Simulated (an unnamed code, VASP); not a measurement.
# MgB2 in two plane-wave programs

Aim: how closely do two programs agree when they are given the same cell, functional and k mesh? The cell is taken from a series of runs on this material, whose earlier steps may have relaxed, scaled, displaced or heated it; both programs get it as it stands.

Program: the unnamed code. Level of theory: plane waves, with VASP 6.6.1 beside it; r2SCAN with rVV10. Results are calculated unless marked as measured.

**1. The starting structure**

Symmetry: P6/mmm, No. 191, hexagonal system. The conventional cell has a = 3.082 Å, b = 3.082 Å, c = 3.515 Å, α = 90.00°, β = 90.00°, γ = 120.00°. Mg has 12 B at 2.50 Å nearest. Nearest to B lie 3 B at 1.78 Å and 6 Mg at 2.50 Å. Farther neighbours are not listed.

As a file:

```cif
data_structure
_symmetry_space_group_name_H-M 'P6/mmm'
_symmetry_Int_Tables_number 191
_cell_length_a 3.0823
_cell_length_b 3.0823
_cell_length_c 3.5146
_cell_angle_alpha 90.000
_cell_angle_beta 90.000
_cell_angle_gamma 120.000
_cell_volume 28.92
loop_
_atom_site_label
_atom_site_type_symbol
_atom_site_symmetry_multiplicity
_atom_site_Wyckoff_symbol
_atom_site_fract_x
_atom_site_fract_y
_atom_site_fract_z
_atom_site_occupancy
Mg1 Mg 1 a 0.00000 0.00000 0.00000 1
B1 B 2 d 0.33333 0.66667 0.50000 1
```

**2. VASP: relaxation of cell and atoms, r2SCAN with rVV10**

The relaxed volume is the usual yardstick between codes: in a stiff, nearly cubic crystal its relative difference is about their pressure difference at one cell divided by the bulk modulus.

Lines of VASP's logs that name or quote its potential files are left out.

Contents of INCAR:

```
PREC = Accurate
ENCUT = 600
EDIFF = 1E-7
ISMEAR = -1
SIGMA = 0.05
LREAL = False
LASPH = True
NELM = 60
ALGO = Normal
ISIF = 3
LWAVE = False
LCHARG = False
METAGGA = R2SCAN
LMIXTAU = True
LUSE_VDW = True
IVDW_NL = 2
BPARAM = 11.95
CPARAM = 0.0093
IBRION = 2
NSW = 80
EDIFFG = -0.01
```

Contents of POSCAR:

```
MgB2
1.0
    3.0823000000      0.0000000000      0.0000000000
   -1.5411500000      2.6693501021      0.0000000000
    0.0000000000      0.0000000000      3.5146100000
Mg B
1 2
Direct
    0.0000000000      0.0000000000      0.0000000000
    0.3333333333      0.6666666667      0.5000000000
    0.6666666667      0.3333333333      0.5000000000
```

Contents of KPOINTS:

```
regular mesh
0
Gamma
  12 12 9
```

The projector-augmented-wave data sets are Mg and B (PBE family, release 64).

Started as:

```console
mpirun -np 1 vasp_std > vasp.out
```

Numbers of over 12 decimals in the logs are rounded to 6 here.

The program printed:

```text
[banner, memory and clock lines left out]
POSCAR found type information on POSCAR MgB
 POSCAR found :  2 types and       3 ions
|                                                                             |
|                                                                             |
|     You have switched on vdW-DFT.                                           |
|     This routine was written and supplied by Jiri Klimes. We recommend      |
|     that you carefully read and cite the following publications:            |
|       J. Klimes, D.R. Bowler, A. Michelides                                 |
|          J. Phys.: Cond Matt. 22 022201 (2010)                              |
|       J. Klimes, D.R. Bowler, A. Michelides                                 |
|          Phys. Rev. B. 83, 195131 (2011)                                    |
|     and references therein.                                                 |
|                                                                             |

|                                                                             |
|                                                                             |
|     You enforced a specific xc type in the INCAR file but a different       |
|     [... a line on the potential file left out ...]
|     I HOPE YOU KNOW WHAT YOU ARE DOING!                                     |
|                                                                             |

 LDA part: xc-table for (None), standard interpolation
 POSCAR, INCAR and KPOINTS ok, starting setup
 FFT: planning ... GRIDC
 FFT: planning ... GRID_SOFT
 FFT: planning ... GRID
 WAVECAR not read
 entering main loop
N       E                     dE             d eps       ncg     rms          rms(c)
DAV:   1     0.559795383942E+01    0.55980E+01   -0.43849E+03  1592   0.981E+02
DAV:   2    -0.213357565452E+02   -0.26934E+02   -0.25503E+02  2248   0.124E+02
DAV:   3    -0.216519852972E+02   -0.31623E+00   -0.31585E+00  1864   0.166E+01
DAV:   4    -0.216525970210E+02   -0.61172E-03   -0.61172E-03  2440   0.700E-01
DAV:   5    -0.216525974478E+02   -0.42676E-06   -0.42656E-06  1936   0.117E-02    0.526E+00
DAV:   6    -0.194109231752E+02    0.22417E+01   -0.23757E+00  1672   0.104E+01    0.277E+00
DAV:   7    -0.191547875305E+02    0.25614E+00   -0.88791E-01  1912   0.614E+00    0.608E-01
DAV:   8    -0.191748196347E+02   -0.20032E-01   -0.23642E-01  1696   0.475E+00    0.477E-01
DAV:   9    -0.192567736454E+02   -0.81954E-01   -0.66055E-02  1568   0.247E+00    0.138E-01
DAV:  10    -0.192564010337E+02    0.37261E-03   -0.59702E-03  1968   0.764E-01    0.410E-02
DAV:  11    -0.192553278018E+02    0.10732E-02   -0.45210E-04  1768   0.272E-01    0.189E-02
DAV:  12    -0.192554983778E+02   -0.17058E-03   -0.35953E-04  1656   0.222E-01    0.115E-02
DAV:  13    -0.192554266614E+02    0.71716E-04   -0.10456E-04  1696   0.115E-01    0.188E-03
DAV:  14    -0.192554254865E+02    0.11750E-05   -0.22879E-06  2384   0.196E-02    0.142E-03
DAV:  15    -0.192554248823E+02    0.60421E-06   -0.21993E-07  1760   0.656E-03    0.713E-04
DAV:  16    -0.192554259614E+02   -0.10791E-05   -0.25284E-07  1672   0.573E-03    0.200E-04
DAV:  17    -0.192554258073E+02    0.15414E-06   -0.15166E-08   944   0.143E-03    0.811E-05
DAV:  18    -0.192554258736E+02   -0.66267E-07   -0.45080E-09   872   0.960E-04
   1 F= -.19255426E+02 E0= -.19253226E+02  d E =-.192554E+02
[...]
2 F= -.19258522E+02 E0= -.19256329E+02  d E =-.309636E-02
[...]
3 F= -.19258993E+02 E0= -.19256799E+02  d E =-.356709E-02
       N       E                     dE             d eps       ncg     rms          rms(c)
DAV:   1    -0.192592909488E+02   -0.29793E-03   -0.49484E-03  2112   0.550E-01    0.403E-02
DAV:   2    -0.192591978354E+02    0.93113E-04   -0.22627E-04  2128   0.992E-02    0.182E-02
DAV:   3    -0.192591824933E+02    0.15342E-04   -0.65972E-05  1760   0.499E-02    0.282E-03
DAV:   4    -0.192591829855E+02   -0.49226E-06   -0.33357E-06  2000   0.217E-02    0.148E-03
DAV:   5    -0.192591778494E+02    0.51361E-05   -0.12312E-05  1624   0.345E-02    0.142E-03
DAV:   6    -0.192591832524E+02   -0.54030E-05   -0.66483E-06  1592   0.240E-02    0.165E-04
DAV:   7    -0.192591832246E+02    0.27860E-07   -0.49735E-08  1136   0.246E-03
   4 F= -.19259183E+02 E0= -.19257029E+02  d E =-.190259E-03
[... lines that VASP prints between these steps are left out, but for these:]
 reached required accuracy - stopping structural energy minimisation
```

OUTCAR, selected parts (step 2):

```text
 ion  position               nearest neighbor table
   1  0.000  0.000  0.000-   2 2.50   3 2.50   2 2.50   3 2.50   3 2.50   3 2.50   2 2.50   2 2.50
                             3 2.50   3 2.50   2 2.50   2 2.50
   2  0.333  0.667  0.500-   3 1.78   3 1.78   3 1.78   1 2.50   1 2.50   1 2.50   1 2.50   1 2.50
                             1 2.50
   3  0.667  0.333  0.500-   2 1.78   2 1.78   2 1.78   1 2.50   1 2.50   1 2.50   1 2.50   1 2.50
                             1 2.50

----------------------------------------------------------------------------------------

  volume of cell :      28.9173

  direct lattice vectors                    reciprocal lattice vectors
     3.082300000  0.000000000  0.000000000     0.324433053  0.187311511  0.000000000
    -1.541150000  2.669350102  0.000000000     0.000000000  0.374623021  0.000000000
     0.000000000  0.000000000  3.514610000     0.000000000  0.000000000  0.284526590

 Following reciprocal coordinates:
            Coordinates               Weight
  0.000000  0.000000  0.000000      1.000000
  0.083333  0.000000  0.000000      6.000000
  0.166667  0.000000  0.000000      6.000000
  0.250000  0.000000  0.000000      6.000000
  0.333333  0.000000  0.000000      6.000000
  0.416667  0.000000  0.000000      6.000000
  0.500000  0.000000  0.000000      3.000000
  0.083333  0.083333  0.000000      6.000000
  0.166667  0.083333  0.000000     12.000000
  0.250000  0.083333  0.000000     12.000000
  0.333333  0.083333  0.000000     12.000000
  0.416667  0.083333  0.000000     12.000000
  0.166667  0.166667  0.000000      6.000000
  0.250000  0.166667  0.000000     12.000000
  0.333333  0.166667  0.000000     12.000000
  0.416667  0.166667  0.000000      6.000000
  0.250000  0.250000  0.000000      6.000000
  0.333333  0.250000  0.000000     12.000000
  0.333333  0.333333  0.000000      2.000000
  0.000000  0.000000  0.111111      2.000000
[...]
5       7.9234      0.00000
      6      11.6868      0.00000
      7      14.1037      0.00000
      8      14.5654      0.00000

 k-point     4 :       0.2500    0.0000    0.0000
  band No.  band energies     occupation
      1      -6.7961      2.00000
      2       1.7292      2.00000
      3       3.3955      2.00000
      4       4.0856      2.00000
      5       8.4484      0.00000
      6      11.2242      0.00000
      7      12.8411      0.00000
      8      15.5161      0.00000

 k-point     5 :       0.3333    0.0000    0.0000
  band No.  band energies     occupation
      1      -5.9202      2.00000
      2      -0.1023      2.00000
      3       3.5189      2.00000
      4       4.2119      2.00000
      5       9.0477      0.00000
      6      10.9327      0.00000
      7      11.0565      0.00000
      8      14.9855      0.00000

 k-point     6 :       0.4167    0.0000    0.0000
  band No.  band energies     occupation
      1      -4.8280      2.00000
      2      -1.7968      2.00000
      3       3.1611      2.00000
      4       5.1187      1.98835
      5       9.4507      0.00000
      6       9.5129      0.00000
      7      11.0570      0.00000
      8      14.0452      0.00000

 [... further k-points ...]

------------------------ aborting loop because EDIFF is reached ----------------------------------------

  FORCE on cell =-STRESS in cart. coord.  units (eV):
  Direction    XX          YY          ZZ          XY          YZ          ZX
  --------------------------------------------------------------------------------------
  augment     0.45247     0.45247     0.49232    -0.00000     0.00000     0.00000
  -------------------------------------------------------------------------------------
  Total        0.0135139      0.0135139     -0.0184988      0.0000000      0.0000000      0.0000000
  in kB        0.7613343      0.7613343     -1.0421643      0.0000000      0.0000000      0.0000000
  external PRESSURE =       0.1601681 kB  Pullay stress =       0.0000000 kB

 VOLUME and BASIS-vectors are now :
 -----------------------------------------------------------------------------
  energy-cutoff  :      600.00
  volume of cell :       28.44
      direct lattice vectors                 reciprocal lattice vectors
     3.067782220  0.000000000 -0.000000000     0.325968380  0.188197932  0.000000000
    -1.533891110  2.656777335 -0.000000000    -0.000000000  0.376395864  0.000000000
     0.000000000 -0.000000000  3.489295624     0.000000000  0.000000000  0.286590793

 POSITION                                       TOTAL-FORCE (eV/Angst)
 -----------------------------------------------------------------------------------
     -1.53389      2.65678     -0.00000         0.000000     -0.000000     -0.000000
     -0.00000      1.77118      1.74465         0.000000     -0.000000      0.000000
      1.53389      0.88559      1.74465        -0.000000      0.000000     -0.000000
 -----------------------------------------------------------------------------------
    total drift:                                0.000000      0.000000     -0.000000

  FREE ENERGIE OF THE ION-ELECTRON SYSTEM (eV)
  ---------------------------------------------------
  free  energy   TOTEN  =       -19.2591832246 eV

  energy  without entropy=      -19.2548743935  energy(sigma->0) =      -19.25702881

 reached required accuracy - stopping structural energy minimisation

[... 18 further parts left out ...]
```

CONTCAR:

```
MgB2
   1.00000000000000
     3.0677822196188056    0.0000000000000000   -0.0000000000000000
    -1.5338911098094028    2.6567773354831066   -0.0000000000000000
     0.0000000000000000   -0.0000000000000000    3.4892956237954769
  Mg              B
     1     2
Direct
     0.0000000000000000    1.0000000000000000    0.0000000000000000
     0.3333333332999970    0.6666666667000030    0.5000000000000000
     0.6666666667000030    0.3333333332999970    0.5000000000000000
```

(Continued in part 2 of 2.)

[Lines on the potential files, build, host, timing and source positions are cut from VASP's logs without a mark.]

[Logs are printed without paths, hosts, clocks, repeated set-up lines and the standing remarks that a program may print on its own settings, such as how far it seeks lower states.]

[Hosts, paths, dates, database ids (printed as entryN), source tags and the programs' standing remarks are cut or masked in the printed files.]

[VASP runs that did not converge can be left out without a line of their own.]
